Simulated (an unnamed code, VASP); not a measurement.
## YN: VASP beside the unnamed code

Aim: how closely do two programs agree when they are given the same cell, functional and k mesh? The cell is taken from a series of runs on this material, whose earlier steps may have relaxed, scaled, displaced or heated it; both programs get it as it stands.

Calculated with the unnamed code; plane waves, with VASP 6.6.1 beside it; r2SCAN.

## 1. Set-up

Symmetry: Fm-3m, No. 225, cubic system. Conventional cell: a = 4.877 Å, b = 4.877 Å, c = 4.877 Å, α = 90.00°, β = 90.00°, γ = 90.00°. Nearest to Y lie 6 N at 2.44 Å. Nearest to N lie 6 Y at 2.44 Å. Farther neighbours and most contacts between anions are not listed.

## 2. VASP: relaxation of cell and atoms, r2SCAN

The relaxed volume is the usual yardstick between codes: in a stiff, nearly cubic crystal its relative difference is about their pressure difference at one cell divided by the bulk modulus.

Lines of VASP's logs that name or quote its potential files are left out.

INCAR

```
SYSTEM = YN
PREC = Accurate
ENCUT = 600
EDIFF = 1E-6
ISMEAR = 0
SIGMA = 0.02
LREAL = .False.
LASPH = .True.
NELM = 100
ALGO = Normal
ISIF = 3
LWAVE = .False.
LCHARG = .False.
METAGGA = R2SCAN
LMIXTAU = .True.
IBRION = 2
NSW = 100
EDIFFG = -0.005
```

POSCAR

```
YN
1.0
    0.0000000000      2.4385000000      2.4385000000
    2.4385000000      0.0000000000      2.4385000000
    2.4385000000      2.4385000000      0.0000000000
Y N
1 1
Direct
    0.0000000000      0.0000000000      0.0000000000
    0.5000000000      0.5000000000      0.5000000000
```

KPOINTS

```
Automatic mesh
0
Gamma
  10 10 10
  0 0 0
```

PAW data sets: Y_sv and N (PBE family, release 64).

The run is started by

```sh
mpirun -np 1 vasp_std > vasp.out
```

Numbers of over 12 decimals in the logs are rounded to 6 here.

Log:

```text
[banner, memory and clock lines left out]
POSCAR found type information on POSCAR Y N
 POSCAR found :  2 types and       2 ions
|                                                                             |
|                                                                             |
|     You enforced a specific xc type in the INCAR file but a different       |
|     [... a line on the potential file left out ...]
|     I HOPE YOU KNOW WHAT YOU ARE DOING!                                     |
|                                                                             |

 LDA part: xc-table for (None), standard interpolation
 POSCAR, INCAR and KPOINTS ok, starting setup
 FFT: planning ... GRIDC
 FFT: planning ... GRID_SOFT
 FFT: planning ... GRID
 WAVECAR not read
 entering main loop
N       E                     dE             d eps       ncg     rms          rms(c)
DAV:   1     0.472189725741E+02    0.47219E+02   -0.97962E+03  1128   0.154E+03
DAV:   2    -0.376017499931E+02   -0.84821E+02   -0.78187E+02  1456   0.288E+02
DAV:   3    -0.415174899979E+02   -0.39157E+01   -0.38815E+01  1504   0.557E+01
DAV:   4    -0.416747427131E+02   -0.15725E+00   -0.15709E+00  1520   0.968E+00
DAV:   5    -0.416781006200E+02   -0.33579E-02   -0.33569E-02  1416   0.118E+00    0.328E+01
DAV:   6    -0.329629325822E+02    0.87152E+01   -0.11410E+01  1404   0.303E+01    0.309E+01
DAV:   7    -0.334254637333E+02   -0.46253E+00   -0.97647E-01  1512   0.900E+00    0.217E+01
DAV:   8    -0.330337962655E+02    0.39167E+00   -0.60105E-01  1336   0.106E+01    0.345E+00
DAV:   9    -0.333267303666E+02   -0.29293E+00   -0.51921E-01  1144   0.974E+00    0.279E+00
DAV:  10    -0.334451599137E+02   -0.11843E+00   -0.21053E-01  1304   0.469E+00    0.638E-01
DAV:  11    -0.334420696188E+02    0.30903E-02   -0.13833E-02  1448   0.997E-01    0.603E-01
DAV:  12    -0.334401554102E+02    0.19142E-02   -0.76143E-03  1364   0.653E-01    0.166E-01
DAV:  13    -0.334383995165E+02    0.17559E-02   -0.87357E-03  1312   0.872E-01    0.293E-01
DAV:  14    -0.334401841051E+02   -0.17846E-02   -0.20057E-03  1268   0.498E-01    0.520E-02
DAV:  15    -0.334403211968E+02   -0.13709E-03   -0.85571E-05  1504   0.111E-01    0.556E-02
DAV:  16    -0.334403101745E+02    0.11022E-04   -0.46892E-05  1648   0.668E-02    0.154E-02
DAV:  17    -0.334403355871E+02   -0.25413E-04   -0.55294E-06  1212   0.304E-02    0.376E-03
DAV:  18    -0.334403078972E+02    0.27690E-04   -0.43490E-06  1248   0.210E-02    0.889E-03
DAV:  19    -0.334403163737E+02   -0.84765E-05   -0.69498E-07   700   0.963E-03    0.173E-03
DAV:  20    -0.334403154237E+02    0.95002E-06   -0.19014E-07   608   0.378E-03
   1 F= -.33440315E+02 E0= -.33440315E+02  d E =-.334403E+02
       N       E                     dE             d eps       ncg     rms          rms(c)
DAV:   1    -0.334931773728E+02   -0.52861E-01   -0.13296E+00  1364   0.105E+01    0.263E+00
DAV:   2    -0.334475367211E+02    0.45641E-01   -0.14168E-01  1376   0.365E+00    0.971E-01
DAV:   3    -0.334390204046E+02    0.85163E-02   -0.57759E-02  1692   0.178E+00    0.128E+00
DAV:   4    -0.334375395005E+02    0.14809E-02   -0.44151E-03  1752   0.628E-01    0.902E-01
DAV:   5    -0.334393887894E+02   -0.18493E-02   -0.56232E-03  1784   0.445E-01    0.116E-01
DAV:   6    -0.334392358636E+02    0.15293E-03   -0.14712E-04  1812   0.134E-01    0.877E-02
DAV:   7    -0.334390730938E+02    0.16277E-03   -0.68766E-05  1300   0.102E-01    0.738E-02
DAV:   8    -0.334389335115E+02    0.13958E-03   -0.25308E-04  2036   0.196E-01    0.317E-02
DAV:   9    -0.334389627355E+02   -0.29224E-04   -0.13145E-05  1300   0.436E-02    0.600E-03
DAV:  10    -0.334389595114E+02    0.32241E-05   -0.19501E-06  1332   0.118E-02    0.424E-03
DAV:  11    -0.334389565953E+02    0.29162E-05   -0.14727E-06   736   0.173E-02    0.319E-03
DAV:  12    -0.334389554942E+02    0.11011E-05   -0.19284E-07   588   0.498E-03    0.969E-04
DAV:  13    -0.334389555458E+02   -0.51649E-07   -0.30233E-08   584   0.173E-03
   2 F= -.33438956E+02 E0= -.33438956E+02  d E =0.135988E-02
       N       E                     dE             d eps       ncg     rms          rms(c)
DAV:   1    -0.334603709763E+02   -0.21415E-01   -0.42243E-01  1396   0.591E+00    0.150E+00
DAV:   2    -0.334453979271E+02    0.14973E-01   -0.41173E-02  1324   0.201E+00    0.528E-01
DAV:   3    -0.334423184674E+02    0.30795E-02   -0.17255E-02  1728   0.993E-01    0.685E-01
DAV:   4    -0.334421217157E+02    0.19675E-03   -0.11969E-03  1720   0.336E-01    0.479E-01
DAV:   5    -0.334424984320E+02   -0.37672E-03   -0.19698E-03  1784   0.237E-01    0.674E-02
DAV:   6    -0.334425152794E+02   -0.16847E-04   -0.38773E-05  1744   0.639E-02    0.530E-02
DAV:   7    -0.334425104173E+02    0.48621E-05   -0.23416E-05  1312   0.584E-02    0.362E-02
DAV:   8    -0.334426025533E+02   -0.92136E-04   -0.78868E-05  2168   0.969E-02    0.200E-02
DAV:   9    -0.334425901794E+02    0.12374E-04   -0.27526E-06  1244   0.231E-02    0.394E-03
DAV:  10    -0.334425917674E+02   -0.15880E-05   -0.12057E-06  1004   0.706E-03    0.447E-03
DAV:  11    -0.334425927547E+02   -0.98732E-06   -0.60135E-07   576   0.109E-02
   3 F= -.33442593E+02 E0= -.33442593E+02  d E =-.227733E-02
[... lines that VASP prints between these steps are left out, but for these:]
 reached required accuracy - stopping structural energy minimisation
```

From OUTCAR (step 2):

```text
 ion  position               nearest neighbor table
   1  0.000  0.000  0.000-   2 2.44   2 2.44   2 2.44   2 2.44   2 2.44   2 2.44
   2  0.500  0.500  0.500-   1 2.44   1 2.44   1 2.44   1 2.44   1 2.44   1 2.44

----------------------------------------------------------------------------------------

  volume of cell :      29.0000

  direct lattice vectors                    reciprocal lattice vectors
     0.000000000  2.438500000  2.438500000    -0.205044084  0.205044084  0.205044084
     2.438500000  0.000000000  2.438500000     0.205044084 -0.205044084  0.205044084
     2.438500000  2.438500000  0.000000000     0.205044084  0.205044084 -0.205044084

 Following reciprocal coordinates:
            Coordinates               Weight
  0.000000  0.000000  0.000000      1.000000
  0.100000  0.000000  0.000000      8.000000
  0.200000  0.000000  0.000000      8.000000
  0.300000  0.000000  0.000000      8.000000
  0.400000  0.000000  0.000000      8.000000
  0.500000  0.000000  0.000000      4.000000
  0.100000  0.100000  0.000000      6.000000
  0.200000  0.100000  0.000000     24.000000
  0.300000  0.100000  0.000000     24.000000
  0.400000  0.100000  0.000000     24.000000
  0.500000  0.100000  0.000000     24.000000
 -0.400000  0.100000  0.000000     24.000000
 -0.300000  0.100000  0.000000     24.000000
 -0.200000  0.100000  0.000000     24.000000
 -0.100000  0.100000  0.000000     12.000000
  0.200000  0.200000  0.000000      6.000000
  0.300000  0.200000  0.000000     24.000000
  0.400000  0.200000  0.000000     24.000000
  0.500000  0.200000  0.000000     24.000000
 -0.400000  0.200000  0.000000     24.000000
 -0.300000  0.200000  0.000000     24.000000
 -0.200000  0.200000  0.000000     12.000000
  0.300000  0.300000  0.000000      6.000000
  0.400000  0.300000  0.000000     24.000000
 [... further k-points ...]
   k-points           NKPTS =     47   k-points in BZ     NKDIM =     47   number of bands    NBANDS=     12
[...]
2     -17.8538      2.00000
      3     -17.2789      2.00000
      4     -17.2539      2.00000
      5      -8.6887      2.00000
      6       1.2731      2.00000
      7       2.5004      2.00000
      8       2.7844      2.00000
      9       7.4492      0.00000
     10       9.5478      0.00000
     11       9.7738      0.00000
     12      11.0736      0.00000

 k-point    10 :       0.4000    0.1000    0.0000
  band No.  band energies     occupation
      1     -38.0925      2.00000
      2     -18.1296      2.00000
      3     -17.2934      2.00000
      4     -17.2893      2.00000
      5      -8.2816      2.00000
      6       0.5856      2.00000
      7       1.9690      2.00000
      8       2.2196      2.00000
      9       8.2814      0.00000
     10      10.3976      0.00000
     11      10.6568      0.00000
     12      11.8970      0.00000

 k-point    11 :       0.5000    0.1000    0.0000
  band No.  band energies     occupation
      1     -38.0745      2.00000
      2     -18.2727      2.00000
      3     -17.3231      2.00000
      4     -17.2882      2.00000
      5      -8.0516      2.00000
      6       0.1990      2.00000
      7       1.8012      2.00000
      8       1.8666      2.00000
      9       9.4158      0.00000
     10      10.4430      0.00000
     11      10.9703      0.00000
     12      12.2275      0.00000

 k-point    12 :      -0.4000    0.1000    0.0000
  band No.  band energies     occupation
      1     -38.0784      2.00000
      2     -18.2429      2.00000
      3     -17.3413      2.00000
      4     -17.2651      2.00000
      5      -8.0843      2.00000
      6       0.2491      2.00000
      7       1.7870      2.00000
      8       1.9663      2.00000
      9       9.4834      0.00000
     10      10.4070      0.00000
     11      10.4560      0.00000
     12      12.2618      0.00000

 [... further k-points ...]

------------------------ aborting loop because EDIFF is reached ----------------------------------------

  FORCE on cell =-STRESS in cart. coord.  units (eV):
  Direction    XX          YY          ZZ          XY          YZ          ZX
  --------------------------------------------------------------------------------------
  augment    16.58917    16.58917    16.58917    -0.00001    -0.00001    -0.00001
  -------------------------------------------------------------------------------------
  Total       -0.0019106     -0.0019106     -0.0019106     -0.0000000      0.0000000     -0.0000000
  in kB       -0.1042837     -0.1042837     -0.1042837     -0.0000000      0.0000000     -0.0000000
  external PRESSURE =      -0.1042837 kB  Pullay stress =       0.0000000 kB

 VOLUME and BASIS-vectors are now :
 -----------------------------------------------------------------------------
  energy-cutoff  :      600.00
  volume of cell :       29.35
      direct lattice vectors                 reciprocal lattice vectors
     0.000000000  2.448354764  2.448354764    -0.204218771  0.204218771  0.204218771
     2.448354764 -0.000000000  2.448354764     0.204218771 -0.204218771  0.204218771
     2.448354764  2.448354764  0.000000000     0.204218771  0.204218771 -0.204218771

 POSITION                                       TOTAL-FORCE (eV/Angst)
 -----------------------------------------------------------------------------------
      0.00000      0.00000      0.00000         0.000000      0.000000     -0.000000
      2.44835      2.44835      2.44835         0.000000      0.000000      0.000000
 -----------------------------------------------------------------------------------
    total drift:                                0.000000      0.000000      0.000000

  FREE ENERGIE OF THE ION-ELECTRON SYSTEM (eV)
  ---------------------------------------------------
  free  energy   TOTEN  =       -33.4425927547 eV

  energy  without entropy=      -33.4425927547  energy(sigma->0) =      -33.44259275

 reached required accuracy - stopping structural energy minimisation

[... 12 further parts left out ...]
```

CONTCAR:

```
YN
   1.00000000000000
     0.0000000000000000    2.4483547643105754    2.4483547643105754
     2.4483547643105754   -0.0000000000000000    2.4483547643105754
     2.4483547643105754    2.4483547643105754    0.0000000000000000
  Y               N
     1     1
Direct
     0.0000000000000000    0.0000000000000000    0.0000000000000000
     0.5000000000000000    0.5000000000000000    0.5000000000000000
```

[end of part 1 of 2]

[Lines on the potential files, build, host, timing and source positions are cut from VASP's logs without a mark.]

[Logs are printed without paths, hosts, clocks, repeated set-up lines and the standing remarks that a program may print on its own settings, such as how far it seeks lower states.]

[Hosts, paths, dates, database ids (printed as entryN), source tags and the programs' standing remarks are cut or masked in the printed files.]

[VASP runs that did not converge can be left out without a line of their own.]
